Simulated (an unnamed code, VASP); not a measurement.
## AlCo in two plane-wave programs

Wanted: the spread between two codes on one cell, functional and k mesh. The cell is taken from a series of runs on this material, whose earlier steps may have relaxed, scaled, displaced or heated it; both programs get it as it stands.

Program: the unnamed code. Level of theory: plane waves, with VASP 6.6.1 beside it; LDA. Results are calculated unless marked as measured.

## Step 1: The structure

Symmetry: R-3m, No. 166, trigonal system. The conventional cell has a = 3.911 Å, b = 3.911 Å, c = 4.863 Å, α = 90.00°, β = 90.00°, γ = 120.00°. Nearest to Al lie 8 Co at 2.40 to 2.43 Å. Nearest to Co lie 8 Al at 2.40 to 2.43 Å. Farther neighbours are not listed.

## Step 2: unnamed code: zone-centre phonons, LDA

The unnamed code runs on its PAW soft_1 files.

Second derivatives magnify differences that forces hide, and they need a tight electronic threshold.

Contents of input.yaml:

```yaml
crystal:
  lattice:
    - [2.7795362788, 0.0141354272, 0.0141354272]
    - [0.0141354272, 2.7795362788, 0.0141354272]
    - [0.0141354272, 0.0141354272, 2.7795362788]
  atoms:
    - { symbol: Al, position: [0.0, 0.0, 0.0] }
    - { symbol: Co, position: [0.5, 0.5, 0.5] }
kpoints:
  mp_grid: { grid: [16, 16, 16] }
hamiltonian:
  xc: lda
  pseudopotentials: { kind: paw, paw: { folder: soft_1 }, xc_functional: pbe }
scf:
  occupations: { method: methfessel_paxton, width: 0.2 }
output:
  eigenvalues: true
phonons:
  method: dfpt
```

Launch:

```console
dft run input.yaml --threads 4 --pin off --max-ram 10240MiB --backend cpu --events-out ev --progress --plain --runs-dir out
```

Numbers of over 12 decimals in the logs are rounded to 6 here.

Log:

```text
Engine: dft, x86_64-unknown-linux-gnu
Pseudopotentials: kind: paw
Pseudopotential: Al, paw, valence charge 3, recommended cutoff 420 eV (normal), soft_1/Al.paw
Pseudopotential: Co, paw, valence charge 17, recommended cutoff 420 eV (normal), soft_1/Co.paw
Functional definition: SPW92
  exchange = slater_x
  correlation = pw_c
Crystal: 2 atoms, lattice volume = 21.473 Å³
Basis set: ecut = 420 eV, 437 PW (Γ), exchange–correlation on 40×40×40 points (8 copies of the dense FFT grid, shifted against one another)
Bands: 14, of which v1, the nominal top of the filled ones, is band 10 counted from 1 (9 counted from 0)
Symmetry: 12 space group operations
k-points: 1098 of 4096 (irreducible under 2 space group operations, time reversal used)
Non-local potential: Al, projectors of the file, l = 0: 2, l = 1: 2, l = 2: 1
Non-local potential: Co, projectors of the file, l = 0: 3, l = 1: 2, l = 2: 3, l = 3: 1
PAW form: soft (Blöchl's): semilocal exchange-correlation on the pseudo side does not see the compensation charge
PAW frozen core: Al, regenerated for the run's functional, and the local potential with it (the file was generated under x = pbe(κ = 0.804, μ = 0.219515), c = pbe(β = 0.066725))
PAW frozen core: Co, regenerated for the run's functional, and the local potential with it (the file was generated under x = pbe(κ = 0.804, μ = 0.219515), c = pbe(β = 0.066725))
PAW one-centre angular grid: Al, 110 points (default); XC on 64 Gauss nodes
PAW one-centre angular grid: Co, 590 points (default); XC on 64 Gauss nodes
Initial density: superposition of atomic densities (chi_scale 0.1, normalization cell, long waves kept (reshape's long-wave potential 0.00 eV rms))
Initial wavefunctions: pseudopotential atomic-orbital guess
Functional: x = slater, c = lda
SCF iter   1: F=—  HF=-5577.237017 eV  |F-HF|=—  |Δ(HF+E_count)|=         —  Δρ=6.75e-2  dr2=8.60e-1  ethr=3.10e-3  ⟨swp⟩=4.1  Hψ=70022  notcnv=0
preconditioner: auto → none  [metal: Δε(μ)=0.011 eV  Ē_g=9.032 eV  σ=0.200 eV  W_gap=0.05  n_scr=6 (ndim 8)  ℏωp=27.8 eV  f_vac=0.000  D(μ)=0.84/eV (n_scr^D=6)  sad-step TF]
SCF iter   2: F=—  HF=-5577.197377 eV  |F-HF|=—  |Δ(HF+E_count)|=   3.96e-2  S|Δr|=    0.00e0  Δρ=7.66e-2  dr2=1.11e0  ethr=3.10e-3  ⟨swp⟩=1.0  Hψ=24159  notcnv=0
SCF iter   3: F=—  HF=-5577.002497 eV  |F-HF|=—  |Δ(HF+E_count)|=   1.95e-1  S|Δr|=    0.00e0  Δρ=1.46e-2  dr2=3.71e-2  ethr=3.10e-3  ⟨swp⟩=2.2  Hψ=21007  notcnv=0
SCF iter   4: F=—  HF=-5576.994546 eV  |F-HF|=—  |Δ(HF+E_count)|=   7.95e-3  S|Δr|=    0.00e0  Δρ=7.08e-4  dr2=3.49e-5  ethr=1.86e-4  ⟨swp⟩=1.1  Hψ=23529  notcnv=0  defer=17
SCF iter   5: F=—  HF=-5576.994571 eV  |F-HF|=—  |Δ(HF+E_count)|=   2.51e-5  S|Δr|=    0.00e0  Δρ=2.35e-4  dr2=6.53e-6  ethr=1.74e-7  ⟨swp⟩=2.0  Hψ=22121  notcnv=0  defer=17
SCF iter   6: F=—  HF=-5576.994564 eV  |F-HF|=—  |Δ(HF+E_count)|=   7.26e-6  S|Δr|=    0.00e0  Δρ=1.56e-5  dr2=3.26e-8  ethr=3.26e-8  ⟨swp⟩=2.6  Hψ=23816  notcnv=0  defer=17
SCF iter   7: F=—  HF=-5576.994564 eV  |F-HF|=—  |Δ(HF+E_count)|=   6.37e-8  S|Δr|=    0.00e0  Δρ=1.91e-6  dr2=2.11e-10  ethr=1.63e-10  ⟨swp⟩=2.4  Hψ=21317  notcnv=0  defer=17
SCF iter   8: F=-5576.994564 eV  HF=-5576.994564 eV  |F-HF|=1.27e-11  |Δ(HF+E_count)|=  1.83e-10  S|Δr|=    0.00e0  Δρ=2.94e-7  dr2=9.52e-12  ethr=1.00e-12  ⟨swp⟩=5.8  Hψ=69099  notcnv=0
SCF 1 converged in 8 iterations: F = -5576.994564 eV  dr2 = 9.52e-12
  greatest PAW one-centre occupation: 1.002 electrons in one spin orbital (limit 2), on the Co atom at site 1 (counted from 0), in its partial waves of l = 1
DFPT response loops at Γ: preconditioner auto → Kerker (q_TF=auto, 2.696 Å⁻¹) (partly filled bands, converged f_vac=0.000); β = 1.00, the filter's whole step (`scf.mixing.beta` (0.50) is not read by the response loops under this deck's `scf.mixing.preconditioner`; to damp them name `kerker` or `kerker_dos`, under which they read `scf.mixing.beta`, and type it under 1.00, their step now; both keys bind the ground state too); Broyden in place of MSR1
SCF converged after 8 iterations
Stability not checked: this state was not tested for a lower state beside it, because cold or Methfessel-Paxton smearing, or corrected tetrahedra, fill the levels in a way that the test cannot read (fill_not_monotonic; see scf.lower_state_search)
Free energy (F): -5576.994564 eV
Harris-Foulkes:  -5576.994564 eV  (|F-HF|=1.27e-11)
Internal energy: -5576.996509 eV  (E = F + TS)
E sigma→0 (E₀):  -5576.995050 eV
Entropy (-TS):   0.001945 eV (0.973 meV/atom)
Fermi energy:    15.481488 eV
Step filling:    the computed levels leave a gap of 0.0057 eV = 0.0 smearing widths at the electron count; against every level under it full and every level over it empty, smearing changes F+E_penalty+E_count by +0.670 meV and its σ→0 estimate by +0.183 meV
--- Per-component energies (eV) ---
  E_band       = -263.824829
  E_kinetic    = 325.450217
  E_local      = -3404.761167  (includes V_loc(G=0)·N_el)
  E_nonlocal   = 453.985388
  E_hartree    = 1541.798053
  E_xc         = -132.765089
  E_vxc        = -152.673886  (∫ρ·V_xc dr)
  E_paw        = -1959.106629  (= ΣΔE_a)
  E_vpaw       = -569.421294  (= ΣTr[D̂ρ^β])
  E_aug_tail   = -0.000021  (compensation charges beyond the density's cutoff)
  E_ewald      = -2402.071228
  E_core_change = 0.473968  (= ΣΔE_core)
  E_smearing   = 0.001945  (= −TS)
  E_closure    = -0.000000  (closes the sum)
  Σ components = -5576.994564   (vs F -5576.994564, Δ=0.00e0)
--- Band table (eV; the first three rows and the last of 1098) ---
  k-point 0: bands = [... 6 lower, 12.1123, 14.5529, 14.5529, 14.6021, 21.7544, 21.7544, 21.8383, 24.5570]
  k-point 1: bands = [... 6 lower, 12.1351, 14.5075, 14.5293, 14.5861, 21.0086, 21.8643, 21.9203, 24.5401]
  k-point 2: bands = [... 6 lower, 12.2008, 14.3827, 14.4156, 14.5912, 19.6387, 22.1826, 22.2342, 24.4903]
  k-point 1097: bands = [... 6 lower, 11.2039, 15.2178, 15.2178, 17.6885, 17.9392, 17.9392, 20.2088, 21.1689]
--- Phonons (Γ-DFPT): 2 representative perturbations + reference, on 1098 of 4096 k-points (Σ response iterations 6) ---
  k mesh reduced under 2 symmetry operations, with k and −k counted as one. Each operation leaves every solved perturbation unchanged. A smaller set is not used because it would not reduce the number of displacements times k-points to solve
  ASR residual: 4.338e-5 → 0.000e0 eV/Å²; symmetrization residual: 2.303e-7 eV/Å²
  ASR residual per site (eV/Å²): 3.52e-5 4.34e-5
  Γ frequencies (cm⁻¹): 0.00 0.00 0.00 340.15 362.83 362.83
  non-analytic LO–TO correction: not included (Born effective charges unavailable; polar crystals: no LO–TO splitting at Γ)
```

The job ended after 69 s (4 threads of AMD EPYC (Zen 3), shared host; peak memory 1.3 GiB).

Reading the cycles: dr2 is the Hartree energy of the density residual (eV), the measure of convergence; HF is the Harris–Foulkes estimate of the energy, which meets the free energy F at convergence.

## Step 3: VASP: zone-centre phonons, LDA

The same cell, functional (in two slightly different forms), mesh and smearing now go to VASP, with its own data sets.

Lines of VASP's logs that name or quote its potential files are left out.

Contents of INCAR:

```
SYSTEM = AlCo
PREC = Accurate
ENCUT = 600
EDIFF = 1E-08
NELM = 120
ISMEAR = 1
SIGMA = 0.2
LREAL = .FALSE.
ALGO = Normal
GGA = CA
NBANDS = 12
LASPH = .TRUE.
LORBIT = 11
LWAVE = .FALSE.
LCHARG = .FALSE.
ISIF = 2
IBRION = 8
GGA_COMPAT = .FALSE.
KPAR = 2
```

Contents of POSCAR:

```
AlCo
1.0
    2.7795362788      0.0141354272      0.0141354272
    0.0141354272      2.7795362788      0.0141354272
    0.0141354272      0.0141354272      2.7795362788
Al Co
1 1
Direct
    0.0000000000      0.0000000000      0.0000000000
    0.5000000000      0.5000000000      0.5000000000
```

Contents of KPOINTS:

```
Automatic mesh
0
Gamma
16 16 16
0 0 0
```

PAW data sets: Al and Co (LDA family, release 64).

Launch:

```console
mpirun -np 2 vasp_std
```

Log:

```text
[banner, memory and clock lines left out]
running    2 mpi-ranks, on    1 nodes
 distrk:  each k-point on    1 cores,    2 groups
 distr:  one band on    1 cores,    1 groups

 POSCAR found type information on POSCAR AlCo
 POSCAR found :  2 types and       2 ions
 LDA part: xc-table for (Slater(with rela. corr.)+CA(PZ))
 , standard interpolation
 POSCAR, INCAR and KPOINTS ok, starting setup
 FFT: planning ... GRIDC
 FFT: planning ... GRID_SOFT
 FFT: planning ... GRID
 WAVECAR not read
 entering main loop
       N       E                     dE             d eps       ncg     rms          rms(c)
DAV:   1     0.397210084112E+02    0.39721E+02   -0.59470E+03 10136   0.122E+03
DAV:   2    -0.135703317190E+02   -0.53291E+02   -0.49026E+02 10292   0.195E+02
DAV:   3    -0.153439069305E+02   -0.17736E+01   -0.17584E+01 12064   0.419E+01
DAV:   4    -0.153695557937E+02   -0.25649E-01   -0.25641E-01 11224   0.451E+00
DAV:   5    -0.153703353187E+02   -0.77953E-03   -0.77950E-03 12236   0.872E-01    0.129E+01
DAV:   6    -0.174852367930E+02   -0.21149E+01   -0.54546E+01 11220   0.105E+02    0.160E+01
DAV:   7    -0.137593262261E+02    0.37259E+01   -0.25631E+01 11220   0.670E+01    0.204E+00
DAV:   8    -0.137157778087E+02    0.43548E-01   -0.18544E-01 11004   0.357E+00    0.112E+00
DAV:   9    -0.137013664531E+02    0.14411E-01   -0.20633E-02 13884   0.185E+00    0.291E-01
DAV:  10    -0.137008878763E+02    0.47858E-03   -0.37206E-04 11436   0.161E-01    0.139E-01
DAV:  11    -0.137008717859E+02    0.16090E-04   -0.14493E-05 12676   0.314E-02    0.941E-03
DAV:  12    -0.137008708694E+02    0.91653E-06   -0.14288E-06 12804   0.128E-02    0.693E-03
DAV:  13    -0.137008708266E+02    0.42839E-07   -0.14545E-07 11392   0.329E-03    0.103E-03
DAV:  14    -0.137008708268E+02   -0.28911E-09   -0.45688E-09  6680   0.722E-04
   1 F= -.13700871E+02 E0= -.13701500E+02  d E =0.188637E-02
 Linear response reoptimize wavefunctions to high precision
DAV:   1    -0.137008708267E+02    0.17621E-09   -0.12597E-09  8336   0.305E-04
DAV:   2    -0.137008708267E+02   -0.17280E-10   -0.12835E-10  5772   0.134E-04
 Linear response DOF=           2
 Linear response progress:
  Degree of freedom:   1/  2
       N       E                     dE             d eps       ncg     rms          rms(c)
RMM:   1    -0.613380214687E-02   -0.61338E-02    0.99236E-04 58490   0.657E-01
RMM:   2    -0.579410530715E-02    0.33970E-03   -0.58016E-05 38594   0.234E-01    0.627E-02
RMM:   3    -0.577235988050E-02    0.21745E-04   -0.12352E-04 42731   0.881E-02    0.305E-02
RMM:   4    -0.584547388154E-02   -0.73114E-04   -0.48825E-05 42523   0.524E-02    0.587E-03
RMM:   5    -0.585104117318E-02   -0.55673E-05   -0.38284E-06 44092   0.132E-02    0.221E-03
RMM:   6    -0.585200550216E-02   -0.96433E-06   -0.19163E-07 43114   0.339E-03    0.942E-04
RMM:   7    -0.585209965211E-02   -0.94150E-07   -0.14678E-08 40930   0.173E-03    0.590E-04
RMM:   8    -0.585223695304E-02   -0.13730E-06   -0.74799E-09 47639   0.530E-04    0.288E-04
RMM:   9    -0.585235713932E-02   -0.12019E-06   -0.79786E-10 47486   0.157E-04    0.151E-05
RMM:  10    -0.585234498272E-02    0.12157E-07    0.10741E-10 48526   0.463E-05    0.201E-05
RMM:  11    -0.585234879396E-02   -0.38112E-08   -0.78664E-11 47442   0.144E-05    0.197E-06
 first order change of Fermi-energy  -0.67514E-04
 force on displaced ion       1 direction 1 :  -8.708   0.366   0.366
 Linear response progress:
  Degree of freedom:   2/  2
       N       E                     dE             d eps       ncg     rms          rms(c)
RMM:   1    -0.169575328593E+00   -0.16958E+00   -0.10454E-01 39202   0.263E+00
RMM:   2    -0.169321778133E+00    0.25355E-03   -0.28833E-03 39668   0.566E-01    0.166E-01
RMM:   3    -0.169258245623E+00    0.63533E-04   -0.20330E-04 41767   0.118E-01    0.991E-02
RMM:   4    -0.169619078150E+00   -0.36083E-03   -0.19995E-04 44610   0.106E-01    0.696E-03
RMM:   5    -0.169592811662E+00    0.26266E-04   -0.55147E-06 46081   0.235E-02    0.475E-03
RMM:   6    -0.169582282378E+00    0.10529E-04   -0.36813E-07 41635   0.709E-03    0.352E-03
RMM:   7    -0.169563337387E+00    0.18945E-04   -0.10048E-07 39649   0.431E-03    0.285E-04
RMM:   8    -0.169560386451E+00    0.29509E-05   -0.19762E-08 48479   0.113E-03    0.787E-05
RMM:   9    -0.169560149924E+00    0.23653E-06   -0.12710E-09 48928   0.289E-04    0.303E-05
RMM:  10    -0.169560200656E+00   -0.50732E-07   -0.22996E-10 49557   0.761E-05    0.142E-05
RMM:  11    -0.169560229589E+00   -0.28932E-07   -0.12502E-10 48665   0.333E-05    0.164E-06
RMM:  12    -0.169560228290E+00    0.12984E-08   -0.12546E-10 50537   0.170E-05    0.101E-06
 first order change of Fermi-energy  -0.94904E-03
 force on displaced ion       2 direction 1 :  -8.708   0.363   0.363
 Linear response finished
```

Hardware: 2 MPI ranks of Intel Xeon 6975P-C (Granite Rapids), shared host.

Parts of OUTCAR (step 3):

```text
ion  position               nearest neighbor table
   1  0.000  0.000  0.000-   2 2.40   2 2.40   2 2.40   2 2.40   2 2.40   2 2.40   2 2.43   2 2.43

  LATTYP: Found a trigonal (rhomboedric) cell.
 ALAT       =     2.7796081641
 COS(alpha) =     0.0101964039

 Subroutine GETGRP returns: Found 12 space group operations
 (whereof 12 operations were pure point group operations)

The static configuration has the point symmetry D_3d.

 Found    417 irreducible k-points:

   k-points           NKPTS =    417   k-points in BZ     NKDIM =    417   number of bands    NBANDS=     12

   dimension x,y,z NGX =    24 NGY =   24 NGZ =   24
   dimension x,y,z NGXF=    48 NGYF=   48 NGZF=   48

   ENCUT  =  600.0 eV  44.10 Ry    6.64 a.u.   5.55  5.55  5.55*2*pi/ulx,y,z

   NELECT =      12.0000    total number of electrons

 k-points in reciprocal lattice and weights: Automatic mesh
   0.00000000  0.00000000  0.00000000       0.000
   0.06250000  0.00000000  0.00000000       0.001
   0.12500000  0.00000000  0.00000000       0.001
   0.18750000  0.00000000  0.00000000       0.001
   0.25000000  0.00000000  0.00000000       0.001
   0.31250000  0.00000000  0.00000000       0.001
   0.37500000  0.00000000  0.00000000       0.001
   0.43750000  0.00000000  0.00000000       0.001
   0.50000000  0.00000000  0.00000000       0.001
[...]
-0.43750000  0.50000000  0.43750000       0.001
   0.50000000  0.50000000  0.50000000       0.000

 average (electrostatic) potential at core
       1 -66.3893       2 -76.7738

  Total        0.4846821      0.4846821      0.4846821     -0.2176120     -0.2176120     -0.2176120
  in kB       36.1646386     36.1646386     36.1646386    -16.2371578    -16.2371578    -16.2371578
  external PRESSURE =      36.1646386 kB  Pullay stress =       0.0000000 kB

  energy-cutoff  :      600.00
  volume of cell :       21.47
      direct lattice vectors                 reciprocal lattice vectors
     2.779536279  0.014135427  0.014135427     0.359790759 -0.001820470 -0.001820470
     0.014135427  2.779536279  0.014135427    -0.001820470  0.359790759 -0.001820470
     0.014135427  0.014135427  2.779536279    -0.001820470 -0.001820470  0.359790759

 POSITION                                       TOTAL-FORCE (eV/Angst)
 -----------------------------------------------------------------------------------
      0.00000      0.00000      0.00000         0.000000     -0.000000      0.000000
      1.40390      1.40390      1.40390        -0.000000      0.000000      0.000000
 -----------------------------------------------------------------------------------
    total drift:                                0.000000     -0.000000     -0.000000

 Eigenvectors and eigenvalues of the dynamical matrix
 ----------------------------------------------------

   1 f  =   10.945668 THz    68.773661 2PiTHz  365.108186 cm-1    45.267625 meV
             X         Y         Z           dx          dy          dz
      0.000000  0.000000  0.000000    -0.115830    0.634929   -0.519099
      1.403904  1.403904  1.403904     0.078362   -0.429549    0.351186

   2 f  =   10.945668 THz    68.773661 2PiTHz  365.108186 cm-1    45.267625 meV
             X         Y         Z           dx          dy          dz
      0.000000  0.000000  0.000000     0.666279   -0.232828   -0.433451
      1.403904  1.403904  1.403904    -0.450758    0.157515    0.293243

   3 f  =   10.264163 THz    64.491639 2PiTHz  342.375628 cm-1    42.449149 meV
             X         Y         Z           dx          dy          dz
      0.000000  0.000000  0.000000     0.478110    0.478110    0.478110
      1.403904  1.403904  1.403904    -0.323642   -0.323642   -0.323642

   4 f/i=    0.000732 THz     0.004597 2PiTHz    0.024403 cm-1     0.003026 meV
             X         Y         Z           dx          dy          dz
      0.000000  0.000000  0.000000     0.275770    0.178273   -0.454042
      1.403904  1.403904  1.403904     0.407624    0.263510   -0.671134

   5 f/i=    0.000732 THz     0.004597 2PiTHz    0.024403 cm-1     0.003026 meV
             X         Y         Z           dx          dy          dz
      0.000000  0.000000  0.000000    -0.365067    0.421357   -0.056290
      1.403904  1.403904  1.403904    -0.539617    0.622821   -0.083204

   6 f/i=    0.002056 THz     0.012920 2PiTHz    0.068592 cm-1     0.008504 meV
             X         Y         Z           dx          dy          dz
      0.000000  0.000000  0.000000     0.323642    0.323642    0.323642
      1.403904  1.403904  1.403904     0.478110    0.478110    0.478110

 ELASTIC MODULI CONTR FROM IONIC RELAXATION (kBar)
 Direction    XX          YY          ZZ          XY          YZ          ZX
 --------------------------------------------------------------------------------
 XX           0.0000      0.0000      0.0000      0.0000      0.0000      0.0000
 YY           0.0000      0.0000      0.0000      0.0000      0.0000      0.0000
 ZZ           0.0000      0.0000      0.0000      0.0000      0.0000      0.0000
 XY           0.0000      0.0000      0.0000      0.0000      0.0000      0.0000
 YZ           0.0000      0.0000      0.0000      0.0000      0.0000      0.0000
 ZX           0.0000      0.0000      0.0000      0.0000      0.0000      0.0000
 --------------------------------------------------------------------------------
```

This run has no spin polarisation, so a moment on Co, if there is one, isn't seen.

## Step 4: Differences

Known differences besides the potentials themselves: the two LDA forms differ slightly; the data sets hold 20 valence electrons in the unnamed code (on its PAW soft_1 files) and 12 in VASP; the cutoff is 420 eV in the unnamed code and 600 eV in VASP; VASP's log shows a relativistic correction to its local exchange, the unnamed code's none. Total energies have different zeros and are not compared.

Both answers:

```tsv
quantity	unnamed code	VASP	difference
optical mode 1 (cm⁻¹)	340.1	342.4	-0.65 %
optical mode 2 to 3 (cm⁻¹)	362.8	365.1	-0.62 %
```

Modes are paired by rising frequency, not by their patterns, so a pair may set unlike modes beside each other; they are those without the splitting of longitudinal modes.

## Step 5: Results

```json
{"r.m.s. difference of the optical zone-centre modes, each program's sorted by frequency (zone-centre phonons, LDA)": "2.3 cm⁻¹", "difference in optical mode 1 (zone-centre phonons, LDA)": "-0.7 %"}
```

**Reading.** The r.m.s. difference of the optical zone-centre modes, each program's sorted by frequency is 2.3 cm⁻¹ (zone-centre phonons, LDA). The data sets hold unlike numbers of valence electrons (20 in the unnamed code and 12 in VASP), so part of the differences may come from the potentials. Among the rows given in per cent, the largest difference of the zone-centre phonons, LDA pair is in optical mode 1, -0.7 %. How closely two codes agree says nothing of how well the functional describes the real material.

[Lines on the potential files, build, host, timing and source positions are cut from VASP's logs without a mark.]

[Logs are printed without paths, hosts, clocks, repeated set-up lines and the standing remarks that a program may print on its own settings, such as how far it seeks lower states.]

[Hosts, paths, dates, database ids (printed as entryN), source tags and the programs' standing remarks are cut or masked in the printed files.]

[VASP runs that did not converge can be left out without a line of their own.]
